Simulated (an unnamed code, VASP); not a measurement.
# Cross-check of AlGaP2 between VASP and the unnamed code

One calculation is typed for both programs; each brings its own data sets. How far apart do they land? The cell is taken from a series of runs on this material, whose earlier steps may have relaxed, scaled, displaced or heated it; both programs get it as it stands.

Method: plane waves, with VASP 6.6.1 beside it; PBEsol, in the unnamed code.

### 1. Starting point

The structure is tetragonal, space group P-4m2 (No. 115). Conventional cell: a = 3.859 Å, b = 3.859 Å, c = 5.452 Å, α = 90.00°, β = 90.00°, γ = 90.00°. Nearest to Al lie 4 P at 2.36 Å. Nearest to Ga lie 4 P at 2.36 Å. Nearest to P lie 2 Ga at 2.36 Å and 2 Al at 2.36 Å. Farther neighbours are not listed.

As a file:

```cif
data_structure
_symmetry_space_group_name_H-M 'P 1'
_symmetry_Int_Tables_number 1
_cell_length_a 3.8591
_cell_length_b 3.8591
_cell_length_c 5.4523
_cell_angle_alpha 90.000
_cell_angle_beta 90.000
_cell_angle_gamma 90.000
_cell_volume 81.20
loop_
_atom_site_label
_atom_site_type_symbol
_atom_site_fract_x
_atom_site_fract_y
_atom_site_fract_z
_atom_site_occupancy
Al1 Al 0.50000 0.50000 0.50000 1
Ga2 Ga 0.00000 0.00000 0.00000 1
P3 P 0.00000 0.50000 0.24968 1
P4 P 0.50000 0.00000 0.75032 1
```

### 2. VASP: zone-centre phonons, PBEsol

Second derivatives magnify differences that forces hide, and they need a tight electronic threshold.

Lines of VASP's logs that name or quote its potential files are left out.

INCAR reads:

```
SYSTEM = AlGaP2
PREC = Accurate
ENCUT = 500
EDIFF = 1E-08
NELM = 120
ISMEAR = -1
SIGMA = 0.1
LREAL = .FALSE.
ALGO = Normal
GGA = PS
NELECT = 26.16
NBANDS = 19
LORBIT = 11
LWAVE = .FALSE.
LCHARG = .FALSE.
ISIF = 2
IBRION = 8
LASPH = .TRUE.
GGA_COMPAT = .FALSE.
KPAR = 2
```

POSCAR reads:

```
AlGaP2
1.0
    3.8590823441      0.0000000000      0.0000000000
    0.0000000000      3.8590823441      0.0000000000
    0.0000000000      0.0000000000      5.4523478643
Al Ga P
1 1 2
Direct
    0.5000000000      0.5000000000      0.5000000000
    0.0000000000      0.0000000000      0.0000000000
    0.0000000000      0.5000000000      0.2496783549
    0.5000000000      0.0000000000      0.7503216451
```

KPOINTS reads:

```
Automatic mesh
0
Gamma
10 10 6
0 0 0
```

Potentials, in the order of the species: Al, Ga_d and P (PBE family, release 64).

Started as:

```sh
mpirun -np 2 vasp_std
```

Numbers of over 12 decimals in the logs are rounded to 6 here.

Log:

```text
[banner, memory and clock lines left out]
running    2 mpi-ranks, on    1 nodes
 distrk:  each k-point on    1 cores,    2 groups
 distr:  one band on    1 cores,    1 groups

 POSCAR found type information on POSCAR AlGaP
 POSCAR found :  3 types and       4 ions
|                                                                             |
|               ----> ADVICE to this user running VASP <----                  |
|                                                                             |
|     You enforced a specific xc type in the INCAR file but a different       |
|     [... a line on the potential file left out ...]
|     I HOPE YOU KNOW WHAT YOU ARE DOING!                                     |
|                                                                             |

 LDA part: xc-table for (Slater+PW92), standard interpolation
 POSCAR, INCAR and KPOINTS ok, starting setup
 FFT: planning ... GRIDC
 FFT: planning ... GRID_SOFT
 FFT: planning ... GRID
 WAVECAR not read
 entering main loop
       N       E                     dE             d eps       ncg     rms          rms(c)
DAV:   1     0.138094506044E+03    0.13809E+03   -0.11922E+04  3252   0.155E+03
DAV:   2    -0.590950115727E+01   -0.14400E+03   -0.13856E+03  3532   0.336E+02
DAV:   3    -0.201229227085E+02   -0.14213E+02   -0.13950E+02  3780   0.895E+01
DAV:   4    -0.205900190194E+02   -0.46710E+00   -0.46531E+00  4247   0.159E+01
DAV:   5    -0.205995221947E+02   -0.95032E-02   -0.94985E-02  4104   0.212E+00BRMIX: very serious problems
 the old and the new charge density differ
 old charge density:    26.00000 new   26.16000
BRMIX: very serious problems
 the old and the new charge density differ
 old charge density:    26.00000 new   26.16000
    0.609E+00
DAV:   6    -0.200070726204E+02    0.59245E+00   -0.10711E+00  4929   0.139E+01    0.387E+00
DAV:   7    -0.199205706312E+02    0.86502E-01   -0.40383E-01  3757   0.341E+00    0.142E+00
DAV:   8    -0.199151109459E+02    0.54597E-02   -0.35313E-02  4374   0.221E+00    0.261E-01
DAV:   9    -0.199151958308E+02   -0.84885E-04   -0.25274E-03  4460   0.809E-01    0.101E-01
DAV:  10    -0.199152184691E+02   -0.22638E-04   -0.24504E-04  3752   0.111E-01    0.403E-02
DAV:  11    -0.199152579000E+02   -0.39431E-04   -0.60634E-05  3722   0.681E-02    0.133E-02
DAV:  12    -0.199152580276E+02   -0.12762E-06   -0.54745E-06  4196   0.166E-02    0.107E-02
DAV:  13    -0.199152583954E+02   -0.36784E-06   -0.85580E-07  3831   0.735E-03    0.212E-03
DAV:  14    -0.199152584161E+02   -0.20654E-07   -0.94904E-08  4293   0.461E-03    0.489E-04
DAV:  15    -0.199152584393E+02   -0.23193E-07   -0.13582E-08  2292   0.111E-03    0.147E-04
DAV:  16    -0.199152584341E+02    0.52160E-08   -0.36108E-09  2044   0.744E-04
   1 F= -.19915258E+02 E0= -.19905089E+02  d E =-.203380E-01
 Linear response reoptimize wavefunctions to high precision
DAV:   1    -0.199152584321E+02    0.19195E-08   -0.12835E-09  2196   0.556E-04
DAV:   2    -0.199152584322E+02   -0.40473E-10   -0.48870E-10  1991   0.203E-04
 Linear response DOF=           7
 Linear response progress:
  Degree of freedom:   1/  7
       N       E                     dE             d eps       ncg     rms          rms(c)
RMM:   1    -0.816848910168E-02   -0.81685E-02    0.70778E-03 16458   0.506E-01
RMM:   2    -0.696309240380E-02    0.12054E-02   -0.10046E-03 13912   0.160E-01    0.783E-02
RMM:   3    -0.688478020936E-02    0.78312E-04   -0.16544E-04 15122   0.624E-02    0.425E-02
RMM:   4    -0.688524868501E-02   -0.46848E-06   -0.80287E-05 15299   0.349E-02    0.109E-02
RMM:   5    -0.686818049308E-02    0.17068E-04   -0.47493E-06 15032   0.130E-02    0.239E-03
RMM:   6    -0.686774449048E-02    0.43600E-06   -0.53607E-07 14652   0.436E-03    0.917E-04
RMM:   7    -0.686580244293E-02    0.19420E-05   -0.16463E-07 15232   0.238E-03    0.201E-04
RMM:   8    -0.686564151314E-02    0.16093E-06    0.94093E-09 15350   0.895E-04    0.171E-04
RMM:   9    -0.686550306451E-02    0.13845E-06    0.76717E-09 15772   0.368E-04    0.669E-05
RMM:  10    -0.686566698637E-02   -0.16392E-06   -0.15967E-08 15480   0.181E-04    0.376E-05
RMM:  11    -0.686565706898E-02    0.99174E-08    0.16239E-08 15860   0.640E-05    0.955E-06
 first order change of Fermi-energy  -0.18961E-04
 force on displaced ion       1 direction 1 :  -9.425   0.000  -0.003
 Linear response progress:
  Degree of freedom:   2/  7
       N       E                     dE             d eps       ncg     rms          rms(c)
RMM:   1    -0.132388023841E-01   -0.13239E-01   -0.96518E-03 12972   0.596E-01
RMM:   2    -0.854318353513E-02    0.46956E-02   -0.20592E-03 10336   0.220E-01    0.857E-02
RMM:   3    -0.847212439372E-02    0.71059E-04   -0.16034E-04 11393   0.783E-02    0.419E-02
RMM:   4    -0.842784161263E-02    0.44283E-04   -0.35560E-05 11183   0.330E-02    0.111E-02
RMM:   5    -0.842320398114E-02    0.46376E-05   -0.43185E-06 11596   0.132E-02    0.394E-03
RMM:   6    -0.842044496820E-02    0.27590E-05   -0.16314E-06 11509   0.532E-03    0.170E-03
RMM:   7    -0.842035339458E-02    0.91574E-07   -0.10316E-07 11309   0.195E-03    0.733E-04
RMM:   8    -0.842006108347E-02    0.29231E-06   -0.47506E-07 11536   0.852E-04    0.190E-04
RMM:   9    -0.842010483235E-02   -0.43749E-07    0.16644E-07 11307   0.357E-04    0.466E-05
[...]
RMM:   8    -0.164981769725E+00    0.21602E-05    0.30698E-07 15613   0.336E-03    0.957E-05
RMM:   9    -0.164981236109E+00    0.53362E-06    0.47038E-07 15862   0.158E-03    0.977E-05
RMM:  10    -0.164980647240E+00    0.58887E-06    0.10157E-06 15994   0.778E-04    0.283E-05
RMM:  11    -0.164980735727E+00   -0.88487E-07    0.42243E-07 16194   0.392E-04    0.212E-05
RMM:  12    -0.164980677084E+00    0.58642E-07    0.31087E-07 16178   0.212E-04    0.604E-06
RMM:  13    -0.164980657726E+00    0.19358E-07    0.15447E-07 16313   0.122E-04    0.385E-06
RMM:  14    -0.164980643112E+00    0.14614E-07    0.13435E-07 16691   0.767E-05    0.157E-06
RMM:  15    -0.164980641095E+00    0.20178E-08    0.91680E-08 16357   0.533E-05    0.117E-06
 first order change of Fermi-energy  -0.11167E-04
 force on displaced ion       2 direction 1 :  -8.401   0.000   0.004
 Linear response progress:
  Degree of freedom:   4/  7
       N       E                     dE             d eps       ncg     rms          rms(c)
RMM:   1    -0.171175295088E+00   -0.17118E+00    0.10237E-01  6899   0.846E+00
RMM:   2    -0.169204698242E+00    0.19706E-02   -0.35654E-02 10105   0.138E+00    0.724E-02
RMM:   3    -0.169058350124E+00    0.14635E-03   -0.54292E-03 10916   0.429E-01    0.469E-02
RMM:   4    -0.168964296940E+00    0.94053E-04   -0.19361E-03 11614   0.176E-01    0.232E-02
RMM:   5    -0.168899845862E+00    0.64451E-04   -0.10251E-04 11139   0.511E-02    0.543E-03
RMM:   6    -0.168892402925E+00    0.74429E-05   -0.14508E-05 11185   0.198E-02    0.158E-03
RMM:   7    -0.168891227202E+00    0.11757E-05   -0.34259E-06 11500   0.897E-03    0.646E-04
RMM:   8    -0.168892644435E+00   -0.14172E-05   -0.12473E-06 11111   0.383E-03    0.297E-04
RMM:   9    -0.168892547774E+00    0.96661E-07   -0.27183E-07 11547   0.187E-03    0.901E-05
RMM:  10    -0.168892007973E+00    0.53980E-06   -0.26901E-07 11398   0.898E-04    0.627E-05
RMM:  11    -0.168891755351E+00    0.25262E-06   -0.77531E-08 11697   0.431E-04    0.248E-05
RMM:  12    -0.168891781709E+00   -0.26359E-07   -0.72246E-08 11718   0.218E-04    0.723E-06
RMM:  13    -0.168891786726E+00   -0.50163E-08   -0.27962E-08 12068   0.117E-04    0.577E-06
 first order change of Fermi-energy  -0.67929E-04
 force on displaced ion       2 direction 3 :   0.000   0.000 -10.886
 Linear response progress:
  Degree of freedom:   5/  7
       N       E                     dE             d eps       ncg     rms          rms(c)
RMM:   1    -0.545030097823E-01   -0.54503E-01    0.22170E-02 16997   0.123E+00
RMM:   2    -0.504968705367E-01    0.40061E-02   -0.33686E-03 13529   0.354E-01    0.114E-01
RMM:   3    -0.507189093849E-01   -0.22204E-03   -0.41685E-04 14699   0.118E-01    0.551E-02
RMM:   4    -0.510649594749E-01   -0.34605E-03   -0.15163E-04 14752   0.572E-02    0.155E-02
RMM:   5    -0.510893846452E-01   -0.24425E-04   -0.14819E-05 15566   0.212E-02    0.725E-03
RMM:   6    -0.510794933417E-01    0.98913E-05   -0.18758E-06 15025   0.738E-03    0.477E-03
RMM:   7    -0.510833731499E-01   -0.38798E-05   -0.44964E-07 15420   0.317E-03    0.831E-04
RMM:   8    -0.510808314020E-01    0.25417E-05   -0.29536E-08 15304   0.116E-03    0.409E-04
RMM:   9    -0.510799203649E-01    0.91104E-06    0.60610E-08 15535   0.452E-04    0.212E-04
RMM:  10    -0.510805239956E-01   -0.60363E-06    0.42800E-08 15249   0.213E-04    0.151E-05
RMM:  11    -0.510804440404E-01    0.79955E-07    0.11037E-08 16165   0.989E-05    0.106E-05
RMM:  12    -0.510804594794E-01   -0.15439E-07    0.11426E-08 15706   0.576E-05    0.162E-05
RMM:  13    -0.510804397744E-01    0.19705E-07    0.21002E-08 15547   0.421E-05    0.195E-06
RMM:  14    -0.510804367756E-01    0.29988E-08    0.13987E-08 13302   0.350E-05    0.188E-06
 first order change of Fermi-energy   0.15310E-04
 force on displaced ion       3 direction 1 : -10.525   0.000   0.001
 Linear response progress:
  Degree of freedom:   6/  7
       N       E                     dE             d eps       ncg     rms          rms(c)
RMM:   1    -0.539785031796E-01   -0.53979E-01    0.10393E-02 17681   0.171E+00
RMM:   2    -0.493495638041E-01    0.46289E-02   -0.63100E-03 13059   0.482E-01    0.115E-01
RMM:   3    -0.494945463164E-01   -0.14498E-03   -0.59108E-04 14818   0.163E-01    0.525E-02
RMM:   4    -0.497561150730E-01   -0.26157E-03   -0.13602E-04 14894   0.677E-02    0.142E-02
RMM:   5    -0.497901558588E-01   -0.34041E-04   -0.13492E-05 15486   0.244E-02    0.605E-03
RMM:   6    -0.497719422663E-01    0.18214E-04   -0.25132E-06 15184   0.930E-03    0.373E-03
RMM:   7    -0.497747342588E-01   -0.27920E-05   -0.55432E-07 15603   0.316E-03    0.253E-03
RMM:   8    -0.497730893326E-01    0.16449E-05   -0.28739E-07 14915   0.146E-03    0.101E-04
RMM:   9    -0.497720563260E-01    0.10330E-05   -0.54359E-09 15627   0.498E-04    0.117E-04
RMM:  10    -0.497718371296E-01    0.21920E-06    0.17106E-08 15471   0.199E-04    0.109E-05
RMM:  11    -0.497719278763E-01   -0.90747E-07    0.49590E-09 15568   0.939E-05    0.532E-06
RMM:  12    -0.497719047086E-01    0.23168E-07    0.20008E-08 16167   0.527E-05    0.305E-06
RMM:  13    -0.497719122694E-01   -0.75607E-08    0.32551E-08 15497   0.377E-05    0.581E-07
 first order change of Fermi-energy   0.53630E-06
 force on displaced ion       3 direction 2 :   0.000  -9.946  -0.001
 Linear response progress:
  Degree of freedom:   7/  7
       N       E                     dE             d eps       ncg     rms          rms(c)
RMM:   1    -0.611740208913E-01   -0.61174E-01    0.24034E-02 12183   0.157E+00
RMM:   2    -0.567428579694E-01    0.44312E-02   -0.50578E-03 10295   0.415E-01    0.114E-01
RMM:   3    -0.568862311397E-01   -0.14337E-03   -0.59917E-04 11109   0.147E-01    0.515E-02
RMM:   4    -0.570839081037E-01   -0.19768E-03   -0.13196E-04 11167   0.637E-02    0.183E-02
RMM:   5    -0.571368473316E-01   -0.52939E-04   -0.16010E-05 11761   0.267E-02    0.649E-03
RMM:   6    -0.571302710487E-01    0.65763E-05   -0.16329E-06 11096   0.889E-03    0.484E-03
RMM:   7    -0.571294699570E-01    0.80109E-06   -0.41106E-07 11820   0.374E-03    0.450E-04
RMM:   8    -0.571293956087E-01    0.74348E-07   -0.59775E-08 11575   0.137E-03    0.457E-04
RMM:   9    -0.571292979447E-01    0.97664E-07   -0.26298E-08 11303   0.557E-04    0.129E-04
RMM:  10    -0.571293024118E-01   -0.44671E-08   -0.12790E-08 11663   0.217E-04    0.354E-05
 first order change of Fermi-energy  -0.40089E+00
 force on displaced ion       3 direction 3 :   0.000   0.000 -11.512
 Linear response finished
```

(Part 1 of 2 ends here.)

[Lines on the potential files, build, host, timing and source positions are cut from VASP's logs without a mark.]

[Logs are printed without paths, hosts, clocks, repeated set-up lines and the standing remarks that a program may print on its own settings, such as how far it seeks lower states.]

[Hosts, paths, dates, database ids (printed as entryN), source tags and the programs' standing remarks are cut or masked in the printed files.]

[VASP runs that did not converge can be left out without a line of their own.]
